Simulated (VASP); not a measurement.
# InSe (space group P6_3/mmc): computed properties

Calculation: r2SCAN meta-GGA, VASP's PBE PAW potentials (set 64) (plane waves; VASP).

```json
{
 "space_group": "P6_3/mmc (194)",
 "cell": "a = b = 4.041 Å, c = 17.416 Å, α = β = 90.00°, γ = 120.00°",
 "volume_per_atom": "30.78 Å³/atom",
 "band gap (over mesh and band path)": "0.94 eV",
 "smallest direct gap (over mesh and band path)": "0.94 eV",
 "band_edge_character": "direct, Γ to Γ",
 "density": "5.23 g/cm³"
}
```

```cif
data_In4Se4
_chemical_formula_sum 'In4 Se4'
_space_group_name_H-M_alt 'P 1'
_space_group_IT_number 1
_cell_length_a 4.04075
_cell_length_b 4.04076
_cell_length_c 17.41580
_cell_angle_alpha 90.000
_cell_angle_beta 90.000
_cell_angle_gamma 120.000
loop_
_space_group_symop_operation_xyz
  'x, y, z'
loop_
_atom_site_label
_atom_site_type_symbol
_atom_site_fract_x
_atom_site_fract_y
_atom_site_fract_z
_atom_site_occupancy
In1 In 0.33333 0.66667 0.33037 1
In2 In 0.66667 0.33333 0.66963 1
In3 In 0.66667 0.33333 0.83037 1
In4 In 0.33333 0.66667 0.16963 1
Se1 Se 0.33333 0.66667 0.59717 1
Se2 Se 0.66667 0.33333 0.40283 1
Se3 Se 0.66667 0.33333 0.09717 1
Se4 Se 0.33333 0.66667 0.90283 1
```

Measured: gap 1.17 eV (computed value off by -0.23 eV), as given by Sangtae Kim et al., Scientific Data (2020), doi:10.1038/s41597-020-00723-8. Unless said otherwise, spin-orbit coupling is left out, though it shifts the bands of the heavy elements here.

The structure comes from a computed database's InSe entry (P6_3/mmc). It was relaxed first, without a dispersion correction, though van der Waals forces help hold its layers together, so the layer spacing (c), the density and the gap carry that limit. Symmetry was kept, so distortions that lower it aren't found.
